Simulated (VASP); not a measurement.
# ScPd (Pm-3m) in VASP: single point with PBEsol

Aim: the single point of ScPd with PBEsol.

All numbers are computed with VASP 6.6.1; they aren't measurements. Logs are shortened: lines on timing, memory, paths and dates and some standing lists are left out, and cuts for length are marked.

## (1) The cell of the first run

The structure is cubic, space group Pm-3m (No. 221). The conventional cell has a = 3.268 Å, b = 3.268 Å, c = 3.268 Å, α = 90.00°, β = 90.00°, γ = 90.00°. Within 3.7 Å of Sc (site symmetry m-3m) lie 8 Pd at 2.83 Å and 6 Sc at 3.27 Å. Within 3.7 Å of Pd (site symmetry m-3m) lie 8 Sc at 2.83 Å and 6 Pd at 3.27 Å.

## (2) Single point, PBEsol

INCAR reads:

```
SYSTEM = ScPd
ALGO = Normal
EDIFF = 1E-6
ENCUT = 500
GGA = PS
GGA_COMPAT = .FALSE.
ISIF = 2
ISMEAR = 0
LASPH = .TRUE.
LCHARG = .FALSE.
LREAL = .FALSE.
LWAVE = .FALSE.
NBANDS = 18
NELM = 120
PREC = Accurate
SIGMA = 0.1
```

KPOINTS reads:

```
k-points
0
G
  4 4 4
  0 0 0
```

POSCAR reads:

```
ScPd
1.0
    3.2676287378      0.0000000000      0.0000000000
    0.0000000000      3.2676287378      0.0000000000
    0.0000000000      0.0000000000      3.2676287378
Sc Pd
1 1
Direct
    0.5000000000      0.5000000000      0.5000000000
    0.0000000000      0.0000000000      0.0000000000
```

Potentials or basis: VASP PAW PBE potentials, release 64 (Sc_sv, Pd).

Run with:

```bash
$ cat potpaw_PBE.64/Sc_sv/POTCAR potpaw_PBE.64/Pd/POTCAR > POTCAR
$ mpirun -np 1 vasp_std > vasp.out
```

OUTCAR:

```text
SYSTEM = ScPd
   EDIFF = 1E-6
   ENCUT = 500
   GGA = PS
   ISIF = 2
   ISMEAR = 0
   LASPH = .TRUE.
   LREAL = .FALSE.
   NELM = 120
   PREC = Accurate

 ion  position               nearest neighbor table
   1  0.500  0.500  0.500-   2 2.83   2 2.83   2 2.83   2 2.83   2 2.83   2 2.83   2 2.83   2 2.83

   2  0.000  0.000  0.000-   1 2.83   1 2.83   1 2.83   1 2.83   1 2.83   1 2.83   1 2.83   1 2.83

  LATTYP: Found a simple cubic cell.
 ALAT       =     3.2676287378

  Lattice vectors:

 A1 = (   3.2676287378,   0.0000000000,   0.0000000000)
 A2 = (   0.0000000000,   3.2676287378,   0.0000000000)
 A3 = (   0.0000000000,   0.0000000000,   3.2676287378)

Analysis of symmetry for initial positions (statically):
=====================================================================
 Subroutine PRICEL returns:
 Original cell was already a primitive cell.

 Routine SETGRP: Setting up the symmetry group for a
 simple cubic supercell.

 Subroutine GETGRP returns: Found 48 space group operations
 (whereof 48 operations were pure point group operations)
 out of a pool of 48 trial point group operations.

The static configuration has the point symmetry O_h .

Analysis of symmetry for dynamics (positions and initial velocities):
=====================================================================
 Subroutine PRICEL returns:
 Original cell was already a primitive cell.

 Routine SETGRP: Setting up the symmetry group for a
 simple cubic supercell.

 Subroutine GETGRP returns: Found 48 space group operations
 (whereof 48 operations were pure point group operations)
 out of a pool of 48 trial point group operations.

The dynamic configuration has the point symmetry O_h .

 Subroutine INISYM returns: Found 48 space group operations
 (whereof 48 operations are pure point group operations),
 and found     1 'primitive' translations

----------------------------------------------------------------------------------------

                                     Primitive cell

  volume of cell :      34.8898

  direct lattice vectors                    reciprocal lattice vectors
     3.267628738  0.000000000  0.000000000     0.306032319  0.000000000  0.000000000
     0.000000000  3.267628738  0.000000000     0.000000000  0.306032319  0.000000000
     0.000000000  0.000000000  3.267628738     0.000000000  0.000000000  0.306032319

  length of vectors
     3.267628738  3.267628738  3.267628738     0.306032319  0.306032319  0.306032319

  position of ions in fractional coordinates (direct lattice)
     0.500000000  0.500000000  0.500000000
     0.000000000  0.000000000  0.000000000

  ion indices of the primitive-cell ions
   primitive index   ion index
                 1           1
                 2           2

----------------------------------------------------------------------------------------

 KPOINTS: k-points

Automatic generation of k-mesh.
 Grid dimensions read from file:
 generate k-points for:    4    4    4

 Generating k-lattice:

  Cartesian coordinates                     Fractional coordinates (reciprocal lattice)
     0.076508080  0.000000000  0.000000000     0.250000000  0.000000000  0.000000000
     0.000000000  0.076508080  0.000000000     0.000000000  0.250000000  0.000000000
     0.000000000  0.000000000  0.076508080     0.000000000  0.000000000  0.250000000

  Length of vectors
     0.076508080  0.076508080  0.076508080

  Shift w.r.t. Gamma in fractional coordinates (k-lattice)
     0.000000000  0.000000000  0.000000000

 Subroutine IBZKPT returns following result:
 ===========================================

 Found     10 irreducible k-points:

 Following reciprocal coordinates:
            Coordinates               Weight
  0.000000  0.000000  0.000000      1.000000
  0.250000  0.000000  0.000000      6.000000
  0.500000  0.000000  0.000000      3.000000
  0.250000  0.250000  0.000000     12.000000
  0.500000  0.250000  0.000000     12.000000
  0.500000  0.500000  0.000000      3.000000
  0.250000  0.250000  0.250000      8.000000
  0.500000  0.250000  0.250000     12.000000
  0.500000  0.500000  0.250000      6.000000
  0.500000  0.500000  0.500000      1.000000
   k-points           NKPTS =     10   k-points in BZ     NKDIM =     10   number of bands    NBANDS=     18
   number of dos      NEDOS =    301   number of ions     NIONS =      2
   total plane-waves  NPLWV =  13824
   dimension x,y,z NGX =    24 NGY =   24 NGZ =   24
   dimension x,y,z NGXF=    48 NGYF=   48 NGZF=   48
   ions per type =               1   1
   NGX,Y,Z   is equivalent  to a cutoff of  12.21, 12.21, 12.21 a.u.
   NGXF,Y,Z  is equivalent  to a cutoff of  24.42, 24.42, 24.42 a.u.
 SYSTEM =  ScPd
   PREC   = accura    normal or accurate (medium, high low for compatibility)
   ISTART =      0    job   : 0-new  1-cont  2-samecut
   ICHARG =      2    charge: 1-file 2-atom 10-const
   ISPIN  =      1    spin polarized calculation?
   LNONCOLLINEAR =      F non collinear calculations
   LSORBIT =      F    spin-orbit coupling
   LASPH  =      T    aspherical Exc in radial PAW
   ENCUT  =  500.0 eV  36.75 Ry    6.06 a.u.   5.96  5.96  5.96*2*pi/ulx,y,z
   NELM   =    120;   NELMIN=  2; NELMDL= -5     # of ELM steps
   EDIFF  = 0.1E-05   stopping-criterion for ELM
   LREAL  =      F    real-space projection
   EDIFFG = 0.1E-04   stopping-criterion for IOM
   NSW    =      0    number of steps for IOM
   IBRION =     -1    ionic relax: 0-MD 1-quasi-New 2-CG
   NFREE  =      0    steps in history (QN), initial steepest desc. (CG)
   ISIF   =      2    stress and relaxation
   ISYM   =      2    0-nonsym 1-usesym 2-fastsym
   POTIM  = 0.5000    time-step for ionic-motion
   TEBEG  =    0.0;   TEEND  =   0.0 temperature during run
   PSTRESS=    0.0 pullay stress
   NELECT =      21.0000    total number of electrons
   NUPDOWN=      -1.0000    fix difference up-down
   EMIN   =  10.00;   EMAX   =-10.00  energy-range for DOS
   EFERMI =   0.00;   METHOD = LEGACY
   ISMEAR =     0;   SIGMA  =   0.10  broadening in eV -4-tet -1-fermi 0-gaus
   EFERMI_NEDOS =   21; number of points for ismear=-14 and -15
   IALGO  =     38    algorithm
   IMIX   =      4    mixing-type and parameters
     AMIX     =   0.40;   BMIX     =  1.00
     AMIX_MAG =   1.60;   BMIX_MAG =  1.00
  volume/ion in A,a.u.               =      17.44       117.72
  Fermi-wavevector in a.u.,A,eV,Ry     =   1.382235  2.612045 25.994932  1.910574
  Thomas-Fermi vector in A             =   2.506945
   LORBIT       =      0    0 simple, 1 ext, 2 COOP (PROOUT), +10 PAW based schemes
   GGA     = PS    functional components
   LHFCALC =     F    Hartree Fock is set to
   AEXX    =    0.0000 exact exchange contribution
   IVDW    =     0    specifies the selected vdW correction
   LEPSILON=     F    determine dielectric tensor
   LRPA    =     F    only Hartree local field effects (RPA)
 non-spin polarized calculation
 Gauss-broadening in eV      SIGMA  =   0.10
  energy-cutoff  :      500.00
  volume of cell :       34.89
 maximum number of plane-waves:       912
 NGX is ok and might be reduce to    24
   NGX = 11   NGY = 11   NGZ = 11

 number of electron      21.0000001 magnetization

 Free energy of the ion-electron system (eV)
  ---------------------------------------------------
  ext. energy  EPLUGINS =         0.00000000
  ---------------------------------------------------
  free energy    TOTEN  =       -14.38307590 eV

  energy without entropy =      -14.36624218  energy(sigma->0) =      -14.37465904

 E-fermi :   6.9423     XC(G=0): -11.9388

 val. band max:        6.9190820699   @ k =   0.5000   0.5000   0.0000
 cond. band min:       6.9528341717   @ k =   0.5000   0.5000   0.2500
 fundamental gap:      0.0337521018
 Fermi energy:         6.9423051166

 k-point     1 :       0.0000    0.0000    0.0000
  band No.  band energies     occupation
      1     -42.2166      2.00000
      2     -20.8273      2.00000
      3     -20.8273      2.00000
      4     -20.8273      2.00000
      5       0.5890      2.00000
      6       2.7116      2.00000
[... 10 lines left out ...]
     17      15.1221      0.00000
     18      15.1221      0.00000

 k-point     2 :       0.2500    0.0000    0.0000
  band No.  band energies     occupation
      1     -42.2055      2.00000
      2     -20.9455      2.00000
      3     -20.8203      2.00000
      4     -20.8203      2.00000
      5       1.6110      2.00000
      6       3.0479      2.00000
[... 10 lines left out ...]
     17      17.5961      0.00000
     18      17.5961      0.00000

 k-point     3 :       0.5000    0.0000    0.0000
  band No.  band energies     occupation
      1     -42.1944      2.00000
      2     -21.0613      2.00000
      3     -20.8134      2.00000
      4     -20.8134      2.00000
      5       2.9679      2.00000
      6       3.4703      2.00000
[... 10 lines left out ...]
     17      21.6867      0.00000
     18      21.7301      0.00000

 k-point     4 :       0.2500    0.2500    0.0000
  band No.  band energies     occupation
      1     -42.1952      2.00000
      2     -20.9384      2.00000
      3     -20.9252      2.00000
      4     -20.8110      2.00000
      5       2.3149      2.00000
      6       3.2442      2.00000
[... 10 lines left out ...]
     17      15.1419      0.00000
     18      18.9107      0.00000

 k-point     5 :       0.5000    0.2500    0.0000
  band No.  band energies     occupation
      1     -42.1849      2.00000
      2     -21.0411      2.00000
      3     -20.9181      2.00000
      4     -20.8017      2.00000
      5       2.9789      2.00000
      6       3.1098      2.00000
[... 10 lines left out ...]
     17      16.9934      0.00000
     18      17.8605      0.00000

 k-point     6 :       0.5000    0.5000    0.0000
  band No.  band energies     occupation
      1     -42.1754      2.00000
      2     -21.0209      2.00000
      3     -21.0209      2.00000
      4     -20.7900      2.00000
      5       2.5994      2.00000
      6       2.7679      2.00000
[... 10 lines left out ...]
     17      15.1667      0.00000
     18      15.7224      0.00000

 k-point     7 :       0.2500    0.2500    0.2500
  band No.  band energies     occupation
      1     -42.1852      2.00000
      2     -20.9251      2.00000
      3     -20.9178      2.00000
      4     -20.9178      2.00000
      5       3.0844      2.00000
      6       3.8249      2.00000
[... 10 lines left out ...]
     17      14.9793      0.00000
     18      15.5056      0.00000

 k-point     8 :       0.5000    0.2500    0.2500
  band No.  band energies     occupation
      1     -42.1751      2.00000
      2     -21.0274      2.00000
      3     -20.9104      2.00000
      4     -20.9070      2.00000
      5       3.2062      2.00000
      6       3.7272      2.00000
[... 10 lines left out ...]
     17      16.4202      0.00000
     18      17.6486      0.00000

 k-point     9 :       0.5000    0.5000    0.2500
  band No.  band energies     occupation
      1     -42.1652      2.00000
      2     -21.0136      2.00000
      3     -21.0136      2.00000
      4     -20.8991      2.00000
      5       3.0381      2.00000
      6       3.6243      2.00000
[... 10 lines left out ...]
     17      14.4781      0.00000
     18      15.5327      0.00000

 k-point    10 :       0.5000    0.5000    0.5000
  band No.  band energies     occupation
      1     -42.1551      2.00000
      2     -21.0063      2.00000
      3     -21.0063      2.00000
      4     -21.0063      2.00000
      5       3.4640      2.00000
      6       3.4640      2.00000
[... 10 lines left out ...]
     17      15.4400      0.00000
     18      15.4400      0.00000

------------------------ aborting loop because EDIFF is reached ----------------------------------------

  FORCE on cell =-STRESS in cart. coord.  units (eV):
  Direction    XX          YY          ZZ          XY          YZ          ZX
  --------------------------------------------------------------------------------------
  -------------------------------------------------------------------------------------
  Total        0.1916759      0.1916759      0.1916759      0.0000000      0.0000000     -0.0000000
  in kB        8.8019708      8.8019708      8.8019708      0.0000000      0.0000000     -0.0000000
  external PRESSURE =       8.8019708 kB  Pullay stress =       0.0000000 kB

 VOLUME and BASIS-vectors are now :
 -----------------------------------------------------------------------------
  energy-cutoff  :      500.00
  volume of cell :       34.89
      direct lattice vectors                 reciprocal lattice vectors
     3.267628738  0.000000000  0.000000000     0.306032319  0.000000000  0.000000000
     0.000000000  3.267628738  0.000000000     0.000000000  0.306032319  0.000000000
     0.000000000  0.000000000  3.267628738     0.000000000  0.000000000  0.306032319

 POSITION                                       TOTAL-FORCE (eV/Angst)
 -----------------------------------------------------------------------------------
      1.63381      1.63381      1.63381         0.000000      0.000000      0.000000
      0.00000      0.00000      0.00000         0.000000      0.000000      0.000000
 -----------------------------------------------------------------------------------
    total drift:                                0.000000      0.000000     -0.000000

  FREE ENERGIE OF THE ION-ELECTRON SYSTEM (eV)
  ---------------------------------------------------
  free  energy   TOTEN  =       -14.3830758997 eV

  energy  without entropy=      -14.3662421845  energy(sigma->0) =      -14.37465904
```

It took 12 s on 1 thread of Intel Xeon (Emerald Rapids), shared host; peak memory 0.13 GiB.

Results:

```yaml
Free_energy: -14.3831 eV
Pressure: 0.9 GPa
Band_gap_on_the_k_mesh: zero (an odd number of electrons rules out a gap without spin polarisation)
```

Caveat: the k points lie up to 0.48 Å⁻¹ apart, too coarse for converged energies and pressures of a metal; the PAW data sets were made with another functional, which shifts forces and pressure a little.

The gap in the log of VASP goes by the Fermi energy; the results here count the filled bands.